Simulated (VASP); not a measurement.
# ZrGe2S in VASP: a series of runs

One slab, ZrGe2S, is run at these levels: PBE+D3(BJ), PBE+D4; tasks: relaxation of the atoms.

Everything below comes from runs of VASP 6.6.1. Logs are shortened: lines on timing, memory, paths and dates and some standing lists are left out, and cuts for length are marked.

**1. The slab as given**

The cell holds a slab with vacuum, 8 atoms: a = 3.626 Å, b = 3.626 Å, c = 23.019 Å, α = 90.00°, β = 90.00°, γ = 90.00°.

**2. Relaxation of the atoms, PBE+D3(BJ)**

Input file INCAR:

```
SYSTEM = ZrGe2S
PREC = Accurate
ENCUT = 520
EDIFF = 1E-7
ISMEAR = -1
SIGMA = 0.05
LREAL = .FALSE.
LASPH = .TRUE.
NELM = 100
ALGO = Normal
ISIF = 2
LWAVE = .FALSE.
LCHARG = .FALSE.
LDIPOL = .TRUE.
IDIPOL = 3
DIPOL = 0.5 0.5 0.500
GGA = PE
IVDW = 12
IBRION = 2
NSW = 40
EDIFFG = -0.01
```

Input file KPOINTS:

```
Automatic mesh
0
G
  5 5 1
  0 0 0
```

Input file POSCAR:

```
ZrGe2S
1.0
    3.6260000000      0.0000000000      0.0000000000
    0.0000000000      3.6260000000      0.0000000000
    0.0000000000      0.0000000000     23.0190000000
Ge Zr S
4 2 2
Selective dynamics
Direct
    0.0000000000      0.0000000000      0.3258178027  F F F
    0.5000000000      0.5000000000      0.3258178027  F F F
    0.0000000000      0.0000000000      0.6741821973  T T T
    0.5000000000      0.5000000000      0.6741821973  T T T
    0.0000000000      0.5000000000      0.4219663756  F F F
    0.5000000000      0.0000000000      0.5780336244  T T T
    0.5000000000      0.0000000000      0.4574995439  F F F
    0.0000000000      0.5000000000      0.5425004561  T T T
```

Potentials or basis: VASP PAW PBE potentials, release 64 (Ge_d, Zr_sv, S).

Command:

```
$ cat potpaw_PBE.64/Ge_d/POTCAR potpaw_PBE.64/Zr_sv/POTCAR potpaw_PBE.64/S/POTCAR > POTCAR
$ mpirun -np 1 vasp_std > vasp.out
```

OUTCAR:

```text
SYSTEM = ZrGe2S
   PREC = Accurate
   ENCUT = 520
   EDIFF = 1E-7
   ISMEAR = -1
   LREAL = .FALSE.
   LASPH = .TRUE.
   NELM = 100
   ISIF = 2
   GGA = PE
   IVDW = 12
   IBRION = 2
   NSW = 40
   EDIFFG = -0.01
 IVDW          = 12

 ion  position               nearest neighbor table
   1  0.000  0.000  0.326-   2 2.56   2 2.56   2 2.56   2 2.56   5 2.86   5 2.86
   2  0.500  0.500  0.326-   1 2.56   1 2.56   1 2.56   1 2.56   5 2.86   5 2.86
   3  0.000  0.000  0.674-   4 2.56   4 2.56   4 2.56   4 2.56   6 2.86   6 2.86
   4  0.500  0.500  0.674-   3 2.56   3 2.56   3 2.56   3 2.56   6 2.86   6 2.86
   5  0.000  0.500  0.422-   7 2.69   7 2.69   7 2.69   7 2.69   8 2.77   1 2.86   2 2.86   2 2.86
                             1 2.86
   6  0.500  0.000  0.578-   8 2.69   8 2.69   8 2.69   8 2.69   7 2.77   3 2.86   3 2.86   4 2.86
                             4 2.86
   7  0.500  0.000  0.457-   5 2.69   5 2.69   5 2.69   5 2.69   6 2.77
   8  0.000  0.500  0.543-   6 2.69   6 2.69   6 2.69   6 2.69   5 2.77

  LATTYP: Found a simple tetragonal cell.
 ALAT       =     3.6260000000
 C/A-ratio  =     6.3483177055

  Lattice vectors:

 A1 = (   3.6260000000,   0.0000000000,   0.0000000000)
 A2 = (   0.0000000000,   3.6260000000,   0.0000000000)
 A3 = (   0.0000000000,   0.0000000000,  23.0190000000)

Analysis of symmetry for initial positions (statically):
=====================================================================
 Subroutine PRICEL returns:
 Original cell was already a primitive cell.

 Routine SETGRP: Setting up the symmetry group for a
 simple tetragonal supercell.

 Subroutine GETGRP returns: Found 16 space group operations
 (whereof  8 operations were pure point group operations)
 out of a pool of 16 trial point group operations.

The static configuration has the point symmetry D_2d.
 The point group associated with its full space group is D_4h.

Analysis of symmetry for dynamics (positions and initial velocities):
=====================================================================
 Subroutine PRICEL returns:
 Original cell was already a primitive cell.

 Routine SETGRP: Setting up the symmetry group for a
 simple tetragonal supercell.

 Subroutine GETGRP returns: Found 16 space group operations
 (whereof  8 operations were pure point group operations)
 out of a pool of 16 trial point group operations.

The dynamic configuration has the point symmetry D_2d.
 The point group associated with its full space group is D_4h.

Analysis of constrained symmetry for selective dynamics:
=====================================================================
 Subroutine PRICEL returns:
 Original cell was already a primitive cell.

 Routine SETGRP: Setting up the symmetry group for a
 simple tetragonal supercell.

 Subroutine GETGRP returns: Found  8 space group operations
 (whereof  4 operations were pure point group operations)
 out of a pool of 16 trial point group operations.

The constrained configuration has the point symmetry C_2v.
 The point group associated with its full space group is C_4v.

 Subroutine INISYM returns: Found  8 space group operations
 (whereof  4 operations are pure point group operations),
 and found     1 'primitive' translations

----------------------------------------------------------------------------------------

                                     Primitive cell

  volume of cell :     302.6510

  direct lattice vectors                    reciprocal lattice vectors
     3.626000000  0.000000000  0.000000000     0.275785990  0.000000000  0.000000000
     0.000000000  3.626000000  0.000000000     0.000000000  0.275785990  0.000000000
     0.000000000  0.000000000 23.019000000     0.000000000  0.000000000  0.043442374

  length of vectors
     3.626000000  3.626000000 23.019000000     0.275785990  0.275785990  0.043442374

  position of ions in fractional coordinates (direct lattice)
     0.000000000  0.000000000  0.325817803
     0.500000000  0.500000000  0.325817803
     0.000000000  0.000000000  0.674182197
     0.500000000  0.500000000  0.674182197
     0.000000000  0.500000000  0.421966376
     0.500000000  0.000000000  0.578033624
[... 50 lines left out ...]
   total plane-waves  NPLWV = 141120
   dimension x,y,z NGX =    28 NGY =   28 NGZ =  180
   dimension x,y,z NGXF=    56 NGYF=   56 NGZF=  360
   ions per type =               4   2   2
   NGX,Y,Z   is equivalent  to a cutoff of  12.84, 12.84, 13.00 a.u.
   NGXF,Y,Z  is equivalent  to a cutoff of  25.68, 25.68, 26.00 a.u.
 SYSTEM =  ZrGe2S
   PREC   = accura    normal or accurate (medium, high low for compatibility)
   ISTART =      0    job   : 0-new  1-cont  2-samecut
   ICHARG =      2    charge: 1-file 2-atom 10-const
   ISPIN  =      1    spin polarized calculation?
   LNONCOLLINEAR =      F non collinear calculations
   LSORBIT =      F    spin-orbit coupling
   LASPH  =      T    aspherical Exc in radial PAW
   ENCUT  =  520.0 eV  38.22 Ry    6.18 a.u.   6.74  6.74 42.80*2*pi/ulx,y,z
   NELM   =    100;   NELMIN=  2; NELMDL= -5     # of ELM steps
   EDIFF  = 0.1E-06   stopping-criterion for ELM
   LREAL  =      F    real-space projection
   EDIFFG = -.1E-01   stopping-criterion for IOM
   NSW    =     40    number of steps for IOM
   IBRION =      2    ionic relax: 0-MD 1-quasi-New 2-CG
   NFREE  =      1    steps in history (QN), initial steepest desc. (CG)
   ISIF   =      2    stress and relaxation
   ISYM   =      2    0-nonsym 1-usesym 2-fastsym
   POTIM  = 0.5000    time-step for ionic-motion
   TEBEG  =    0.0;   TEEND  =   0.0 temperature during run
   PSTRESS=    0.0 pullay stress
   NELECT =      92.0000    total number of electrons
   NUPDOWN=      -1.0000    fix difference up-down
   EMIN   =  10.00;   EMAX   =-10.00  energy-range for DOS
   EFERMI =   0.00;   METHOD = LEGACY
   ISMEAR =    -1;   SIGMA  =   0.05  broadening in eV -4-tet -1-fermi 0-gaus
   EFERMI_NEDOS =   21; number of points for ismear=-14 and -15
   IALGO  =     38    algorithm
   IMIX   =      4    mixing-type and parameters
     AMIX     =   0.40;   BMIX     =  1.00
     AMIX_MAG =   1.60;   BMIX_MAG =  1.00
  volume/ion in A,a.u.               =      37.83       255.30
  Fermi-wavevector in a.u.,A,eV,Ry     =   1.100754  2.080123 16.485613  1.211658
  Thomas-Fermi vector in A             =   2.237170
   LORBIT       =      0    0 simple, 1 ext, 2 COOP (PROOUT), +10 PAW based schemes
   GGA     = PE    functional components
   LHFCALC =     F    Hartree Fock is set to
   AEXX    =    0.0000 exact exchange contribution
   IVDW    =    12    specifies the selected vdW correction
   LEPSILON=     F    determine dielectric tensor
   LRPA    =     F    only Hartree local field effects (RPA)
 conjugate gradient relaxation of ions
 non-spin polarized calculation
  energy-cutoff  :      520.00
  volume of cell :      302.65
 maximum number of plane-waves:      8181
 NGX is ok and might be reduce to    28
   NGX = 13   NGY = 13   NGZ = 85

--------------------------------------- Ionic step        1  -------------------------------------------

 number of electron      92.0000064 magnetization

 Free energy of the ion-electron system (eV)
  ---------------------------------------------------
  ext. energy  EPLUGINS =         0.00000000
  ---------------------------------------------------
  free energy    TOTEN  =       -47.71999249 eV

  energy without entropy =      -47.66806018  energy(sigma->0) =      -47.69402634

------------------------ aborting loop because EDIFF is reached ----------------------------------------

 Edisp (eV)   -2.82845

 E8    (eV) :    -1.3030
[... 85 lines left out ...]
 number of electron      92.0000069 magnetization

------------------------ aborting loop because EDIFF is reached ----------------------------------------

 vacuum level on the upper side and lower side of the slab       (xc-potential included)        -0.108        -0.057

 Edisp (eV)   -2.82992

 E8    (eV) :    -1.3039

  FORCE on cell =-STRESS in cart. coord.  units (eV):
  Direction    XX          YY          ZZ          XY          YZ          ZX
  --------------------------------------------------------------------------------------
  -------------------------------------------------------------------------------------
  Total      -0.76478    -0.76478     1.03693     0.00000     0.00000     0.00000
  in kB      -4.04860    -4.04860     5.48932     0.00000     0.00000     0.00000
  external pressure =       -0.87 kB  Pullay stress =        0.00 kB
[... 23 lines left out ...]
  FREE ENERGIE OF THE ION-ELECTRON SYSTEM (eV)
  ---------------------------------------------------
  free  energy   TOTEN  =       -50.6701955238 eV

  energy  without entropy=      -50.6299681910  energy(sigma->0) =      -50.65008186

 dipolmoment           0.000000      0.000000      0.016106 electrons x Angstroem

[... ionic steps 4 to 8 ...]

--------------------------------------- Ionic step        9  -------------------------------------------

 number of electron      92.0000070 magnetization

------------------------ aborting loop because EDIFF is reached ----------------------------------------
[... 87 lines left out ...]
--------------------------------------- Ionic step       11  -------------------------------------------

 number of electron      92.0000065 magnetization

 dipolmoment           0.000000      0.000000     -0.005186 electrons x Angstroem

 Free energy of the ion-electron system (eV)
  ---------------------------------------------------
  ext. energy  EPLUGINS =         0.00000000
  ---------------------------------------------------
  free energy    TOTEN  =       -47.84524212 eV

  energy without entropy =      -47.80488181  energy(sigma->0) =      -47.82506197

 E-fermi :   1.1852     XC(G=0):  -6.0194

 val. band max:        1.1604455580   @ k =   0.0000   0.0000   0.0000
 cond. band min:       1.2475891141   @ k =   0.4000   0.2000   0.0000
 fundamental gap:      0.0871435562
 Fermi energy:         1.1851570960

 k-point     1 :       0.0000    0.0000    0.0000
  band No.  band energies     occupation
      1     -48.0714      2.00000
      2     -47.9147      2.00000
      3     -26.1650      2.00000
      4     -26.0440      2.00000
      5     -26.0440      2.00000
      6     -26.0112      2.00000
[... 337 lines left out ...]
     54       4.8971      0.00000
     55       5.7362      0.00000

------------------------ aborting loop because EDIFF is reached ----------------------------------------

 vacuum level on the upper side and lower side of the slab       (xc-potential included)        -0.046         0.024

 Edisp (eV)   -2.83211

 E8    (eV) :    -1.3048

  FORCE on cell =-STRESS in cart. coord.  units (eV):
  Direction    XX          YY          ZZ          XY          YZ          ZX
  --------------------------------------------------------------------------------------
  -------------------------------------------------------------------------------------
  Total      -0.83801    -0.83801     1.18524     0.00000     0.00000     0.00000
  in kB      -4.43629    -4.43629     6.27445     0.00000     0.00000     0.00000
  external pressure =       -0.87 kB  Pullay stress =        0.00 kB
[... 23 lines left out ...]
  FREE ENERGIE OF THE ION-ELECTRON SYSTEM (eV)
  ---------------------------------------------------
  free  energy   TOTEN  =       -50.6773537735 eV

  energy  without entropy=      -50.6369934550  energy(sigma->0) =      -50.65717361

 reached required accuracy - stopping structural energy minimisation

 vacuum level on the upper side and lower side of the slab         6.259         6.330
```

Run time: 9.5 min. Hardware: 1 thread of Intel Xeon 6975P-C (Granite Rapids), shared host; peak memory 0.46 GiB.

What came out:

```
Free energy                : -50.6774 eV
Energy gained by relaxing  : 16.1 meV/atom
Ionic steps                : 11
Band gap on the k mesh     : none (metal or under the smearing width)
Dispersion energy per atom : -0.354 eV
```

The path:
| step | energy change (eV) | largest force (eV/Å) | pressure (GPa) |
| --- | --- | --- | --- |
| 1 | 0.0000 | 1.4384 | -0.02 |
| 2 | -0.0896 | 1.3936 | -0.10 |
| 3 | -0.1218 | 1.3312 | -0.09 |
| 4 | -0.1223 | 1.3380 | -0.09 |
| 5 | -0.1265 | 1.2983 | -0.11 |
| 6 | -0.1287 | 1.2337 | -0.13 |
| 7 | -0.1287 | 1.2371 | -0.13 |
| 8 | -0.1287 | 1.2362 | -0.13 |
| 9 | -0.1288 | 1.2334 | -0.11 |
| 10 | -0.1289 | 1.2322 | -0.11 |
| 11 | -0.1289 | 1.2293 | -0.09 |

Final structure:
```yaml
crystal:
  lattice:
    - [3.62600, 0.00000, 0.00000]
    - [0.00000, 3.62600, 0.00000]
    - [0.00000, 0.00000, 23.01900]
  atoms:
    - { symbol: Ge, position: [0.00000, 0.00000, 0.32582] }
    - { symbol: Ge, position: [0.50000, 0.50000, 0.32582] }
    - { symbol: Ge, position: [0.00000, 0.00000, 0.67586] }
    - { symbol: Ge, position: [0.50000, 0.50000, 0.67586] }
    - { symbol: Zr, position: [0.00000, 0.50000, 0.42197] }
    - { symbol: Zr, position: [0.50000, 0.00000, 0.57157] }
    - { symbol: S, position: [0.50000, 0.00000, 0.45750] }
    - { symbol: S, position: [0.00000, 0.50000, 0.54051] }
```

Levels at points of the mesh, in eV from the Fermi level:
```
           k point  band 43  band 44  band 45  band 46  band 47  band 48  band 49  band 50
(0.00, 0.00, 0.00)    -1.62    -1.46    -1.46    -1.20    -0.54    -0.02     1.39     1.66
```

[end of part 1 of 2]
